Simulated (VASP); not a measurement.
# Dielectric function of GaAs, part 2 of 2

Aim: the dielectric function of GaAs for independent particles, and its static limit with local fields. The cell is of the zinc-blende type, one of the forms listed for this formula. Left out of this account: 1 further run (dielectric: left out by a picked rule on small gaps (direct gap under 1 eV, or under 0.5 eV with spin-orbit coupling)). The start is a cell from a database of measured crystal structures.

VASP 6.6.1, plane waves and PAW; the level of theory is named at each step.

So far, gap on the k-mesh (eV): step 2 (ground state) 0.516; step 3 (spectrum) 0.517.

## (4) Spectrum at r2SCAN

This step: r2SCAN; plane waves and PAW (As, Ga_d) (VASP 6.6.1).

The spectrum is made again with r2SCAN.

The input, INCAR:

```
SYSTEM = GaAs
PREC = Accurate
ENCUT = 400
EDIFF = 1E-07
NELM = 100
ISMEAR = 0
SIGMA = 0.05
LREAL = .FALSE.
ALGO = Normal
METAGGA = R2SCAN
LASPH = .TRUE.
NBANDS = 32
LWAVE = .FALSE.
LCHARG = .FALSE.
KPAR = 4
LOPTICS = .TRUE.
NEDOS = 2000
CSHIFT = 0.15
```

The input, POSCAR:

```
GaAs
1.0
    0.0000000000      2.8268500000      2.8268500000
    2.8268500000      0.0000000000      2.8268500000
    2.8268500000      2.8268500000      0.0000000000
As Ga
1 1
Direct
    0.7500000000      0.7500000000      0.7500000000
    0.0000000000      0.0000000000      0.0000000000
```

The input, KPOINTS:

```
Automatic mesh
0
Gamma
11 11 11
0 0 0
```

Potentials, in the order of the species: As and Ga_d (PBE family, release 64).

Run with:

```bash
mpirun -np 4 vasp_std
```

Log:

```text
[banner, memory and clock lines left out]
running    4 mpi-ranks, on    1 nodes
 distrk:  each k-point on    1 cores,    4 groups
 distr:  one band on    1 cores,    1 groups

 POSCAR found type information on POSCAR AsGa
 POSCAR found :  2 types and       2 ions
|                                                                             |
|               ----> ADVICE to this user running VASP <----                  |
|                                                                             |
|     You enforced a specific xc type in the INCAR file but a different       |
|     [... a line on the potential file left out ...]
|     I HOPE YOU KNOW WHAT YOU ARE DOING!                                     |
|                                                                             |

 LDA part: xc-table for (None), standard interpolation
 POSCAR, INCAR and KPOINTS ok, starting setup
 FFT: planning ... GRIDC
 FFT: planning ... GRID_SOFT
 FFT: planning ... GRID
 WAVECAR not read
 entering main loop
       N       E                     dE             d eps       ncg     rms          rms(c)
DAV:   1     0.998170081078E+02    0.99817E+02   -0.62675E+03  4584   0.691E+02
DAV:   2    -0.158334998511E+02   -0.11565E+03   -0.10343E+03  3776   0.253E+02
DAV:   3    -0.288807454791E+02   -0.13047E+02   -0.12908E+02  4312   0.500E+01
DAV:   4    -0.291325707291E+02   -0.25183E+00   -0.25174E+00  4176   0.736E+00
DAV:   5    -0.291340178467E+02   -0.14471E-02   -0.14471E-02  4360   0.559E-01    0.318E+00
DAV:   6    -0.270584718495E+02    0.20755E+01   -0.27702E-01  3752   0.644E+00    0.202E+00
DAV:   7    -0.270498644186E+02    0.86074E-02   -0.86982E-02  4280   0.168E+00    0.799E-01
DAV:   8    -0.270533473530E+02   -0.34829E-02   -0.64632E-03  4272   0.355E-01    0.243E-01
DAV:   9    -0.270536363194E+02   -0.28897E-03   -0.82362E-04  4240   0.219E-01    0.399E-02
DAV:  10    -0.270536547787E+02   -0.18459E-04   -0.10048E-04  4448   0.530E-02    0.208E-02
DAV:  11    -0.270536397982E+02    0.14981E-04   -0.96981E-06  4472   0.161E-02    0.374E-03
DAV:  12    -0.270536432566E+02   -0.34584E-05   -0.17363E-06  4608   0.182E-02    0.110E-03
DAV:  13    -0.270536451928E+02   -0.19362E-05   -0.98152E-08  3984   0.167E-03    0.767E-04
DAV:  14    -0.270536453101E+02   -0.11732E-06   -0.22875E-08  2640   0.222E-03    0.326E-04
DAV:  15    -0.270536453370E+02   -0.26825E-07   -0.13568E-08  2416   0.153E-03
   1 F= -.27053645E+02 E0= -.27053645E+02  d E =-.181130E-10
 optical routines
 imaginary and real dielectric function
 direction            1
 direction            2
 direction            3
```

Wall time 31 s (4 MPI ranks of Intel Xeon 6975P-C (Granite Rapids), shared host); peak memory 0.87 GiB.

From OUTCAR (step 4):

```text
The static configuration has the point symmetry T_d .

 Found     56 irreducible k-points:

   NELECT =      18.0000    total number of electrons

 E-fermi :   3.8717

 k-point     1 :       0.0000    0.0000    0.0000
  band No.  band energies     occupation
    ...
      5     -11.4650      2.00000
      6      -9.5330      2.00000
      7       3.6776      2.00000
      8       3.6776      2.00000
      9       3.6776      2.00000
     10       4.6740      0.00000
     11       7.7189      0.00000
     12       7.7191      0.00000
     13       7.7191      0.00000
     14      11.9283      0.00000
    ...

 k-point     2 :       0.0909    0.0000    0.0000
  band No.  band energies     occupation
    ...
      5     -11.4649      2.00000
      6      -9.4302      2.00000
      7       2.4048      2.00000
      8       3.5409      2.00000
      9       3.5409      2.00000
     10       5.4787      0.00000
     11       7.9244      0.00000
     12       7.9245      0.00000
     13       7.9486      0.00000
     14      12.4752      0.00000
    ...

  Total        0.1136679      0.1136679      0.1136679      0.0000000      0.0000000      0.0000000
  in kB        4.0309757      4.0309757      4.0309757      0.0000000      0.0000000      0.0000000
  external PRESSURE =       4.0309757 kB  Pullay stress =       0.0000000 kB

 POSITION                                       TOTAL-FORCE (eV/Angst)
 -----------------------------------------------------------------------------------
      4.24027      4.24027      4.24027        -0.000000     -0.000000     -0.000000
      0.00000      0.00000      0.00000         0.000000      0.000000      0.000000
 -----------------------------------------------------------------------------------
    total drift:                                0.000013      0.000013      0.000013

  FREE ENERGIE OF THE ION-ELECTRON SYSTEM (eV)
  ---------------------------------------------------
  free  energy   TOTEN  =       -27.0536453370 eV

  energy  without entropy=      -27.0536453369  energy(sigma->0) =      -27.05364534

 plasma frequency squared (from intraband transitions) (eV^2)
  --------------------------------------------------------------------------------------
       0.000      -0.000       0.000
       0.000       0.000       0.000
      -0.000      -0.000       0.000

[... 8 parts as in an earlier step ...]

[... 5 further parts left out ...]
```

The PAW data sets were made with PBE, which is usual practice but a small mismatch for other functionals.

Numbers from this step:

```
free energy (TOTEN)            : -27.05 eV
Fermi energy                   : 3.872 eV
pressure                       : 0.4031 GPa
gap on the k-mesh              : 0.9964 eV
least direct gap on the k-mesh : 0.9964 eV
```

The imaginary dielectric function, xx has structure finer than the step of the table below, so its rows give means over 1 eV, whole bins alone (the curve runs from 0 to 25.0 eV). Peaks (eV: height): 2.5: 13.5, 4.5: 25.7, 5.3: 18.1.

Absorption under the direct gap is the tail of the CSHIFT broadening, and fine structure depends on the mesh. Table of imaginary dielectric function, xx by photon energy; means over each step:

photon energy (eV), imaginary dielectric function, xx and a bar:
```
        1        1.5 ###
        2        4.7 ########
        3       10.0 ##################
        4       15.3 ############################
        5       16.2 ##############################
        6        8.9 ################
        7        5.5 ##########
        8        3.0 #####
        9        2.2 ####
       10        1.6 ###
       11        1.1 ##
       12        0.8 #
       13        0.5 #
       14        0.4 #
       15        0.3 
       16        0.3 
       17        0.2 
       18        0.2 
       19        0.2 
       20        0.2 
       21        0.2 
       22        0.2 
       23        0.1 
       24        0.1
```

Table of real dielectric function, xx by photon energy:

```tsv
photon energy (eV)	real dielectric function, xx
0.0	12.4
0.5	12.8
1.0	12.6
1.5	13.6
2.0	14.6
2.5	15.2
3.0	12.3
3.5	10.8
4.0	13.6
4.5	2.68
5.0	1.23
5.5	-7.07
6.0	-4.55
6.5	-4.54
7.0	-3.79
7.5	-4.80
8.0	-3.57
8.5	-2.83
9.0	-2.17
9.5	-2.19
10.0	-2.06
10.5	-1.71
11.0	-1.35
11.5	-1.38
12.0	-1.06
12.5	-0.971
13.0	-0.740
13.5	-0.560
14.0	-0.478
14.5	-0.332
15.0	-0.280
15.5	-0.155
16.0	-0.0671
16.5	-0.0292
17.0	0.0532
17.5	0.130
18.0	0.168
18.5	0.200
19.0	0.271
19.5	0.282
20.0	0.334
20.5	0.356
21.0	0.388
21.5	0.348
22.0	0.409
22.5	0.426
23.0	0.475
23.5	0.469
24.0	0.505
24.5	0.516
```

## (5) Results

| Item | Value |
| --- | --- |
| PBE, independent particles | eps xx at zero frequency 19.2, centre of weight of eps2 xx, over the range kept, at 4.90 eV, mesh 11×11×11 (not shown to be converged at so small a direct gap) |
| r2SCAN, independent particles | eps xx at zero frequency 12.4, centre of weight of eps2 xx, over the range kept, at 5.57 eV, mesh 11×11×11 (not shown to be converged at so small a direct gap) |

What this shows: Excitons and quasiparticle shifts are absent, so the onset can't be set against measurement and its shape can differ. Spin-orbit coupling is left out; with As and Ga in the cell it can split or shift band edges, by an amount that depends on which atoms form them and isn't tested here. The given cell is kept, although it stands at +3.3 GPa at PBE and ENCUT = 400 eV, which holds the mismatch of the given cell with this functional and any basis-set error.

Comparison with the measured values:

| quantity | measured | PBE | r2SCAN |
| --- | --- | --- | --- |
| band gap (direct gap) (eV) | 1.418 | 0.52 (-0.90 eV) | 1.00 (-0.42 eV) |

Measured values from arxiv:0805.2212 (2008).

Verdict: The band gap is off by -0.90 eV at PBE: a clear miss. Of the levels listed, nearest comes r2SCAN (-0.42 eV). Local and semilocal functionals usually give gaps below the measured ones. An optical gap can lie under the band gap by the exciton's binding. Zero-point and thermal motion shift the measured gap. No cell relaxation is part of this session.

[Lines on the potential files, build, host, timing and source positions are cut from VASP's logs without a mark.]

[Logs are printed without paths, hosts, clocks, repeated set-up lines and the standing remarks that a program may print on its own settings, such as how far it seeks lower states.]

[Hosts, paths, dates, database ids (printed as entryN), source tags and the programs' standing remarks are cut or masked in the printed files.]
